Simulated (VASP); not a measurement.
# ScCu3 (Fm-3m) in VASP: further runs

Runs on ScCu3. Level: PBEsol. Tasks: single point.

Program: VASP 6.6.1. These are calculated values, not measurements. Logs are shortened: lines on timing, memory, paths and dates and some standing lists are left out, and cuts for length are marked.

## 1. The cell of the first run

It takes space group Fm-3m (No. 225, cubic). The conventional cell has a = 6.067 Å, b = 6.067 Å, c = 6.067 Å, α = 90.00°, β = 90.00°, γ = 90.00°. Sc (site symmetry m-3m) has 14 Cu at 2.63 to 3.03 Å within 3.5 Å. Within 3.5 Å of Cu (site symmetry m-3m) lie 8 Cu at 2.63 Å and 6 Sc at 3.03 Å. Within 3.5 Å of Cu (site symmetry -43m) lie 4 Sc at 2.63 Å and 10 Cu at 2.63 to 3.03 Å.

## 2. Single point, PBEsol

INCAR

```
PREC     = Accurate       # precision mode
ENCUT    = 600            # plane-wave cutoff, eV
EDIFF    = 1E-6           # SCF threshold, eV
ISMEAR   = -1             # smearing method
SIGMA    = 0.1            # smearing width, eV
LREAL    = False          # projectors in reciprocal space
LASPH    = True           # aspherical terms in the spheres
NELM     = 120            # most SCF steps
ALGO     = Normal         # electronic algorithm
ISIF     = 2              # what is computed and relaxed
LWAVE    = False          # write WAVECAR
LCHARG   = False          # write CHGCAR
GGA      = PS             # functional
NBANDS   = 30             # bands
GGA_COMPAT= False
```

KPOINTS

```
Automatic mesh
0
Gamma
  2 2 2
```

POSCAR

```
ScCu3
1.0
    0.0000000000      3.0334725000      3.0334725000
    3.0334725000      0.0000000000      3.0334725000
    3.0334725000      3.0334725000      0.0000000000
Sc Cu
1 3
Direct
    0.0000000000      0.0000000000      0.0000000000
    0.5000000000      0.5000000000      0.5000000000
    0.2500000000      0.2500000000      0.2500000000
    0.7500000000      0.7500000000      0.7500000000
```

Potentials or basis: VASP PAW PBE potentials, release 64 (Sc_sv, Cu).

Started as:

```console
cat potpaw_PBE.64/Sc_sv/POTCAR potpaw_PBE.64/Cu/POTCAR > POTCAR
mpirun -np 1 vasp_std > vasp.out
```

OUTCAR:

```text
PREC = Accurate
   ENCUT = 600
   EDIFF = 1E-6
   ISMEAR = -1
   LREAL = False
   LASPH = True
   NELM = 120
   ISIF = 2
   GGA = PS

 ion  position               nearest neighbor table
   1  0.000  0.000  0.000-   4 2.63   4 2.63   4 2.63   3 2.63   4 2.63   3 2.63   3 2.63   3 2.63
                             2 3.03   2 3.03   2 3.03   2 3.03   2 3.03   2 3.03
   2  0.500  0.500  0.500-   3 2.63   3 2.63   3 2.63   3 2.63   4 2.63   4 2.63   4 2.63   4 2.63
                             1 3.03   1 3.03   1 3.03   1 3.03   1 3.03   1 3.03
   3  0.250  0.250  0.250-   1 2.63   1 2.63   1 2.63   1 2.63   2 2.63   2 2.63   2 2.63   2 2.63

   4  0.750  0.750  0.750-   2 2.63   2 2.63   2 2.63   1 2.63   2 2.63   1 2.63   1 2.63   1 2.63

  LATTYP: Found a face centered cubic cell.
 ALAT       =     6.0669450000

  Lattice vectors:

 A1 = (   0.0000000000,   3.0334725000,   3.0334725000)
 A2 = (   3.0334725000,   0.0000000000,   3.0334725000)
 A3 = (   3.0334725000,   3.0334725000,   0.0000000000)

Analysis of symmetry for initial positions (statically):
=====================================================================
 Subroutine PRICEL returns:
 Original cell was already a primitive cell.

 Routine SETGRP: Setting up the symmetry group for a
 face centered cubic supercell.

 Subroutine GETGRP returns: Found 48 space group operations
 (whereof 48 operations were pure point group operations)
 out of a pool of 48 trial point group operations.

The static configuration has the point symmetry O_h .

Analysis of symmetry for dynamics (positions and initial velocities):
=====================================================================
 Subroutine PRICEL returns:
 Original cell was already a primitive cell.

 Routine SETGRP: Setting up the symmetry group for a
 face centered cubic supercell.

 Subroutine GETGRP returns: Found 48 space group operations
 (whereof 48 operations were pure point group operations)
 out of a pool of 48 trial point group operations.

The dynamic configuration has the point symmetry O_h .

 Subroutine INISYM returns: Found 48 space group operations
 (whereof 48 operations are pure point group operations),
 and found     1 'primitive' translations

----------------------------------------------------------------------------------------

                                     Primitive cell

  volume of cell :      55.8278

  direct lattice vectors                    reciprocal lattice vectors
     0.000000000  3.033472500  3.033472500    -0.164827603  0.164827603  0.164827603
     3.033472500  0.000000000  3.033472500     0.164827603 -0.164827603  0.164827603
     3.033472500  3.033472500  0.000000000     0.164827603  0.164827603 -0.164827603

  length of vectors
     4.289977951  4.289977951  4.289977951     0.285489782  0.285489782  0.285489782

  position of ions in fractional coordinates (direct lattice)
     0.000000000  0.000000000  0.000000000
     0.500000000  0.500000000  0.500000000
     0.250000000  0.250000000  0.250000000
     0.750000000  0.750000000  0.750000000

  ion indices of the primitive-cell ions
   primitive index   ion index
                 1           1
                 2           2
                 3           3
                 4           4

----------------------------------------------------------------------------------------

 KPOINTS: Automatic mesh

Automatic generation of k-mesh.
 Grid dimensions read from file:
 generate k-points for:    2    2    2

 Generating k-lattice:

  Cartesian coordinates                     Fractional coordinates (reciprocal lattice)
    -0.082413801  0.082413801  0.082413801     0.500000000  0.000000000  0.000000000
     0.082413801 -0.082413801  0.082413801     0.000000000  0.500000000  0.000000000
     0.082413801  0.082413801 -0.082413801     0.000000000  0.000000000  0.500000000

  Length of vectors
     0.142744891  0.142744891  0.142744891

  Shift w.r.t. Gamma in fractional coordinates (k-lattice)
     0.000000000  0.000000000  0.000000000

 Subroutine IBZKPT returns following result:
 ===========================================

 Found      3 irreducible k-points:

 Following reciprocal coordinates:
            Coordinates               Weight
  0.000000  0.000000  0.000000      1.000000
  0.500000  0.000000  0.000000      4.000000
  0.500000  0.500000  0.000000      3.000000
   k-points           NKPTS =      3   k-points in BZ     NKDIM =      3   number of bands    NBANDS=     30
   number of dos      NEDOS =    301   number of ions     NIONS =      4
   total plane-waves  NPLWV =  46656
   dimension x,y,z NGX =    36 NGY =   36 NGZ =   36
   dimension x,y,z NGXF=    72 NGYF=   72 NGZF=   72
   ions per type =               1   3
   NGX,Y,Z   is equivalent  to a cutoff of  13.95, 13.95, 13.95 a.u.
   NGXF,Y,Z  is equivalent  to a cutoff of  27.90, 27.90, 27.90 a.u.
 SYSTEM =  unknown system
   PREC   = accura    normal or accurate (medium, high low for compatibility)
   ISTART =      0    job   : 0-new  1-cont  2-samecut
   ICHARG =      2    charge: 1-file 2-atom 10-const
   ISPIN  =      1    spin polarized calculation?
   LNONCOLLINEAR =      F non collinear calculations
   LSORBIT =      F    spin-orbit coupling
   LASPH  =      T    aspherical Exc in radial PAW
   ENCUT  =  600.0 eV  44.10 Ry    6.64 a.u.   8.57  8.57  8.57*2*pi/ulx,y,z
   NELM   =    120;   NELMIN=  2; NELMDL= -5     # of ELM steps
   EDIFF  = 0.1E-05   stopping-criterion for ELM
   LREAL  =      F    real-space projection
   EDIFFG = 0.1E-04   stopping-criterion for IOM
   NSW    =      0    number of steps for IOM
   IBRION =     -1    ionic relax: 0-MD 1-quasi-New 2-CG
   NFREE  =      0    steps in history (QN), initial steepest desc. (CG)
   ISIF   =      2    stress and relaxation
   ISYM   =      2    0-nonsym 1-usesym 2-fastsym
   POTIM  = 0.5000    time-step for ionic-motion
   TEBEG  =    0.0;   TEEND  =   0.0 temperature during run
   PSTRESS=    0.0 pullay stress
   NELECT =      44.0000    total number of electrons
   NUPDOWN=      -1.0000    fix difference up-down
   EMIN   =  10.00;   EMAX   =-10.00  energy-range for DOS
   EFERMI =   0.00;   METHOD = LEGACY
   ISMEAR =    -1;   SIGMA  =   0.10  broadening in eV -4-tet -1-fermi 0-gaus
   EFERMI_NEDOS =   21; number of points for ismear=-14 and -15
   IALGO  =     38    algorithm
   IMIX   =      4    mixing-type and parameters
     AMIX     =   0.40;   BMIX     =  1.00
     AMIX_MAG =   1.60;   BMIX_MAG =  1.00
  volume/ion in A,a.u.               =      13.96        94.19
  Fermi-wavevector in a.u.,A,eV,Ry     =   1.512199  2.857642 31.113073  2.286746
  Thomas-Fermi vector in A             =   2.622155
   LORBIT       =      0    0 simple, 1 ext, 2 COOP (PROOUT), +10 PAW based schemes
   GGA     = PS    functional components
   LHFCALC =     F    Hartree Fock is set to
   AEXX    =    0.0000 exact exchange contribution
   IVDW    =     0    specifies the selected vdW correction
   LEPSILON=     F    determine dielectric tensor
   LRPA    =     F    only Hartree local field effects (RPA)
 non-spin polarized calculation
  energy-cutoff  :      600.00
  volume of cell :       55.83
 maximum number of plane-waves:      1892
 NGX is ok and might be reduce to    36
   NGX = 17   NGY = 17   NGZ = 17

 number of electron      44.0000023 magnetization

 Free energy of the ion-electron system (eV)
  ---------------------------------------------------
  ext. energy  EPLUGINS =         0.00000000
  ---------------------------------------------------
  free energy    TOTEN  =       -19.60115032 eV

  energy without entropy =      -19.40593244  energy(sigma->0) =      -19.50354138

 E-fermi :   6.5678     XC(G=0): -12.1751

 val. band max:        6.4232235753   @ k =   0.5000   0.5000   0.0000
 cond. band min:       6.7187837260   @ k =   0.5000   0.0000   0.0000
 fundamental gap:      0.2955601507
 Fermi energy:         6.5677774009

 k-point     1 :       0.0000    0.0000    0.0000
  band No.  band energies     occupation
      1     -42.8023      2.00000
      2     -21.5530      2.00000
      3     -21.5530      2.00000
      4     -21.5530      2.00000
      5      -1.7090      2.00000
      6       2.1457      2.00000
[... 22 lines left out ...]
     29      12.1503      0.00000
     30      14.8922      0.00000

 k-point     2 :       0.5000    0.0000    0.0000
  band No.  band energies     occupation
      1     -42.8004      2.00000
      2     -21.5823      2.00000
      3     -21.5569      2.00000
      4     -21.5569      2.00000
      5       1.0142      2.00000
      6       1.4605      2.00000
[... 22 lines left out ...]
     29      11.6848      0.00000
     30      13.5887      0.00000

 k-point     3 :       0.5000    0.5000    0.0000
  band No.  band energies     occupation
      1     -42.7998      2.00000
      2     -21.5818      2.00000
      3     -21.5620      2.00000
      4     -21.5620      2.00000
      5       1.5667      2.00000
      6       1.7237      2.00000
[... 22 lines left out ...]
     29      12.4277      0.00000
     30      13.3321      0.00000

------------------------ aborting loop because EDIFF is reached ----------------------------------------

  FORCE on cell =-STRESS in cart. coord.  units (eV):
  Direction    XX          YY          ZZ          XY          YZ          ZX
  --------------------------------------------------------------------------------------
  -------------------------------------------------------------------------------------
  Total        0.0523112      0.0523112      0.0523112      0.0000000      0.0000000      0.0000000
  in kB        1.5012571      1.5012571      1.5012571      0.0000000      0.0000000      0.0000000
  external PRESSURE =       1.5012571 kB  Pullay stress =       0.0000000 kB

 VOLUME and BASIS-vectors are now :
 -----------------------------------------------------------------------------
  energy-cutoff  :      600.00
  volume of cell :       55.83
      direct lattice vectors                 reciprocal lattice vectors
     0.000000000  3.033472500  3.033472500    -0.164827603  0.164827603  0.164827603
     3.033472500  0.000000000  3.033472500     0.164827603 -0.164827603  0.164827603
     3.033472500  3.033472500  0.000000000     0.164827603  0.164827603 -0.164827603

 POSITION                                       TOTAL-FORCE (eV/Angst)
 -----------------------------------------------------------------------------------
      0.00000      0.00000      0.00000         0.000000      0.000000     -0.000000
      3.03347      3.03347      3.03347         0.000000      0.000000     -0.000000
      1.51674      1.51674      1.51674        -0.000000     -0.000000     -0.000000
      4.55021      4.55021      4.55021         0.000000      0.000000      0.000000
 -----------------------------------------------------------------------------------
    total drift:                                0.000000      0.000000      0.000000

  FREE ENERGIE OF THE ION-ELECTRON SYSTEM (eV)
  ---------------------------------------------------
  free  energy   TOTEN  =       -19.6011503175 eV

  energy  without entropy=      -19.4059324445  energy(sigma->0) =      -19.50354138
```

It took 17 s on 1 thread of Intel Xeon Platinum 8259CL at 2.50GHz (Skylake/Cascade Lake), shared host; peak memory 0.2 GiB.

Results:

```yaml
Free_energy: -19.6012 eV
Pressure: 0.2 GPa
Band_gap_on_the_k_mesh: zero (bands 22 and 23 overlap by 0.68 eV)
```

Caveat: the k points lie up to 0.90 Å⁻¹ apart, too coarse for converged energies and pressures of a metal; the PAW data sets were made with another functional, which shifts forces and pressure a little.

## 3. Single point, PBEsol

Changes to INCAR since step 2:

```diff
@@ -11,4 +11,6 @@
 LWAVE    = False          # write WAVECAR
-LCHARG   = False          # write CHGCAR
+LCHARG   = True           # write CHGCAR
 GGA      = PS             # functional
+LELF     = True           # ELF
+LVHAR    = True         
 NBANDS   = 30             # bands
```

KPOINTS

```
Automatic mesh
0
Gamma
  3 3 3
```

POSCAR is that of step 2.

Potentials or basis: VASP PAW PBE potentials, release 64 (Sc_sv, Cu).

Started as:

```console
cat potpaw_PBE.64/Sc_sv/POTCAR potpaw_PBE.64/Cu/POTCAR > POTCAR
mpirun -np 1 vasp_std > vasp.out
```

It took 23 s on 1 thread of Intel Xeon Platinum 8259CL at 2.50GHz (Skylake/Cascade Lake), shared host; peak memory 0.2 GiB.

It converged, with:

| Item | Value |
| --- | --- |
| Free energy | -20.0309 eV |
| Pressure | -1.5 GPa |
| Band gap on the k mesh | zero (bands 22 and 23 overlap by 0.78 eV) |

Levels at points of the mesh, in eV from the Fermi level:
| k point | band 17 | band 18 | band 19 | band 20 | band 21 | band 22 | band 23 | band 24 | band 25 | band 26 |
| --- | --- | --- | --- | --- | --- | --- | --- | --- | --- | --- |
| (0.00, 0.00, 0.00) | -2.59 | -2.59 | -2.43 | -2.43 | 0.58 | 0.58 | 0.58 | 2.50 | 2.50 | 5.02 |

Caveat: the k points lie up to 0.60 Å⁻¹ apart, too coarse for converged energies and pressures of a metal; the PAW data sets were made with another functional, which shifts forces and pressure a little.

## 4. Single point, PBEsol

INCAR

```
SYSTEM = ScCu3
PREC = Accurate
ENCUT = 600
EDIFF = 1E-6
ISMEAR = -1
SIGMA = 0.1
LREAL = .FALSE.
LASPH = .TRUE.
NELM = 120
ALGO = Normal
ISIF = 2
LWAVE = .FALSE.
LCHARG = .FALSE.
GGA = PS
NBANDS = 30
GGA_COMPAT = .FALSE.
```

KPOINTS

```
Automatic mesh
0
G
  4 4 4
  0 0 0
```

POSCAR is that of step 3.

Potentials or basis: VASP PAW PBE potentials, release 64 (Sc_sv, Cu).

Started as:

```console
cat potpaw_PBE.64/Sc_sv/POTCAR potpaw_PBE.64/Cu/POTCAR > POTCAR
mpirun -np 1 vasp_std > vasp.out
```

OUTCAR:

```text
SYSTEM = ScCu3
   PREC = Accurate
   ENCUT = 600
   EDIFF = 1E-6
   ISMEAR = -1
   LREAL = .FALSE.
   LASPH = .TRUE.
   NELM = 120
   ISIF = 2
   GGA = PS

 ion  position               nearest neighbor table
   1  0.000  0.000  0.000-   4 2.63   4 2.63   4 2.63   3 2.63   4 2.63   3 2.63   3 2.63   3 2.63
                             2 3.03   2 3.03   2 3.03   2 3.03   2 3.03   2 3.03
   2  0.500  0.500  0.500-   3 2.63   3 2.63   3 2.63   3 2.63   4 2.63   4 2.63   4 2.63   4 2.63
                             1 3.03   1 3.03   1 3.03   1 3.03   1 3.03   1 3.03
   3  0.250  0.250  0.250-   1 2.63   1 2.63   1 2.63   1 2.63   2 2.63   2 2.63   2 2.63   2 2.63

   4  0.750  0.750  0.750-   2 2.63   2 2.63   2 2.63   1 2.63   2 2.63   1 2.63   1 2.63   1 2.63

  LATTYP: Found a face centered cubic cell.
 ALAT       =     6.0669450000

  Lattice vectors:

 A1 = (   0.0000000000,   3.0334725000,   3.0334725000)
 A2 = (   3.0334725000,   0.0000000000,   3.0334725000)
 A3 = (   3.0334725000,   3.0334725000,   0.0000000000)

Analysis of symmetry for initial positions (statically):
=====================================================================
 Subroutine PRICEL returns:
 Original cell was already a primitive cell.

 Routine SETGRP: Setting up the symmetry group for a
 face centered cubic supercell.

 Subroutine GETGRP returns: Found 48 space group operations
 (whereof 48 operations were pure point group operations)
 out of a pool of 48 trial point group operations.

The static configuration has the point symmetry O_h .

Analysis of symmetry for dynamics (positions and initial velocities):
=====================================================================
 Subroutine PRICEL returns:
 Original cell was already a primitive cell.

 Routine SETGRP: Setting up the symmetry group for a
 face centered cubic supercell.

[... 107 lines left out ...]
   EFERMI_NEDOS =   21; number of points for ismear=-14 and -15
   IALGO  =     38    algorithm
   IMIX   =      4    mixing-type and parameters
     AMIX     =   0.40;   BMIX     =  1.00
     AMIX_MAG =   1.60;   BMIX_MAG =  1.00
  volume/ion in A,a.u.               =      13.96        94.19
  Fermi-wavevector in a.u.,A,eV,Ry     =   1.512199  2.857642 31.113073  2.286746
  Thomas-Fermi vector in A             =   2.622155
   LORBIT       =      0    0 simple, 1 ext, 2 COOP (PROOUT), +10 PAW based schemes
   GGA     = PS    functional components
   LHFCALC =     F    Hartree Fock is set to
   AEXX    =    0.0000 exact exchange contribution
   IVDW    =     0    specifies the selected vdW correction
   LEPSILON=     F    determine dielectric tensor
   LRPA    =     F    only Hartree local field effects (RPA)
 non-spin polarized calculation
  energy-cutoff  :      600.00
  volume of cell :       55.83
 maximum number of plane-waves:      1892
 NGX is ok and might be reduce to    36
   NGX = 17   NGY = 17   NGZ = 17

 number of electron      44.0000023 magnetization

 Free energy of the ion-electron system (eV)
  ---------------------------------------------------
  ext. energy  EPLUGINS =         0.00000000
  ---------------------------------------------------
  free energy    TOTEN  =       -20.15153512 eV

  energy without entropy =      -20.04288256  energy(sigma->0) =      -20.09720884

 E-fermi :   6.5240     XC(G=0): -12.1673

 val. band max:        6.4212221189   @ k =   0.5000   0.5000   0.0000
 cond. band min:       6.5255186467   @ k =   0.2500   0.2500   0.0000
 fundamental gap:      0.1042965278
 Fermi energy:         6.5240155099

 k-point     1 :       0.0000    0.0000    0.0000
  band No.  band energies     occupation
      1     -42.6125      2.00000
      2     -21.3740      2.00000
      3     -21.3740      2.00000
      4     -21.3740      2.00000
      5      -1.7157      2.00000
      6       2.1699      2.00000
[... 253 lines left out ...]
     29      14.6711      0.00000
     30      14.9260      0.00000

------------------------ aborting loop because EDIFF is reached ----------------------------------------

  FORCE on cell =-STRESS in cart. coord.  units (eV):
  Direction    XX          YY          ZZ          XY          YZ          ZX
  --------------------------------------------------------------------------------------
  -------------------------------------------------------------------------------------
  Total       -0.5983270     -0.5983270     -0.5983270      0.0000000      0.0000000     -0.0000000
  in kB      -17.1711348    -17.1711348    -17.1711348      0.0000000      0.0000000     -0.0000000
  external PRESSURE =     -17.1711348 kB  Pullay stress =       0.0000000 kB

 VOLUME and BASIS-vectors are now :
 -----------------------------------------------------------------------------
  energy-cutoff  :      600.00
  volume of cell :       55.83
      direct lattice vectors                 reciprocal lattice vectors
     0.000000000  3.033472500  3.033472500    -0.164827603  0.164827603  0.164827603
     3.033472500  0.000000000  3.033472500     0.164827603 -0.164827603  0.164827603
     3.033472500  3.033472500  0.000000000     0.164827603  0.164827603 -0.164827603

 POSITION                                       TOTAL-FORCE (eV/Angst)
 -----------------------------------------------------------------------------------
      0.00000      0.00000      0.00000        -0.000000     -0.000000     -0.000000
      3.03347      3.03347      3.03347        -0.000000     -0.000000     -0.000000
      1.51674      1.51674      1.51674         0.000000      0.000000      0.000000
      4.55021      4.55021      4.55021        -0.000000     -0.000000     -0.000000
 -----------------------------------------------------------------------------------
    total drift:                                0.000000      0.000000      0.000000

  FREE ENERGIE OF THE ION-ELECTRON SYSTEM (eV)
  ---------------------------------------------------
  free  energy   TOTEN  =       -20.1515351181 eV

  energy  without entropy=      -20.0428825616  energy(sigma->0) =      -20.09720884
```

Run time: 38 s. Hardware: 1 thread of Intel Xeon Platinum 8259CL at 2.50GHz (Skylake/Cascade Lake), shared host; peak memory 0.21 GiB.

Results:

```yaml
Free_energy: -20.1515 eV
Pressure: -1.7 GPa
Band_gap_on_the_k_mesh: zero (bands 22 and 23 overlap by 2.08 eV)
```

Caveat: the k points lie up to 0.45 Å⁻¹ apart, too coarse for converged energies and pressures of a metal; the PAW data sets were made with another functional, which shifts forces and pressure a little.

(Continued in part 2 of 2.)
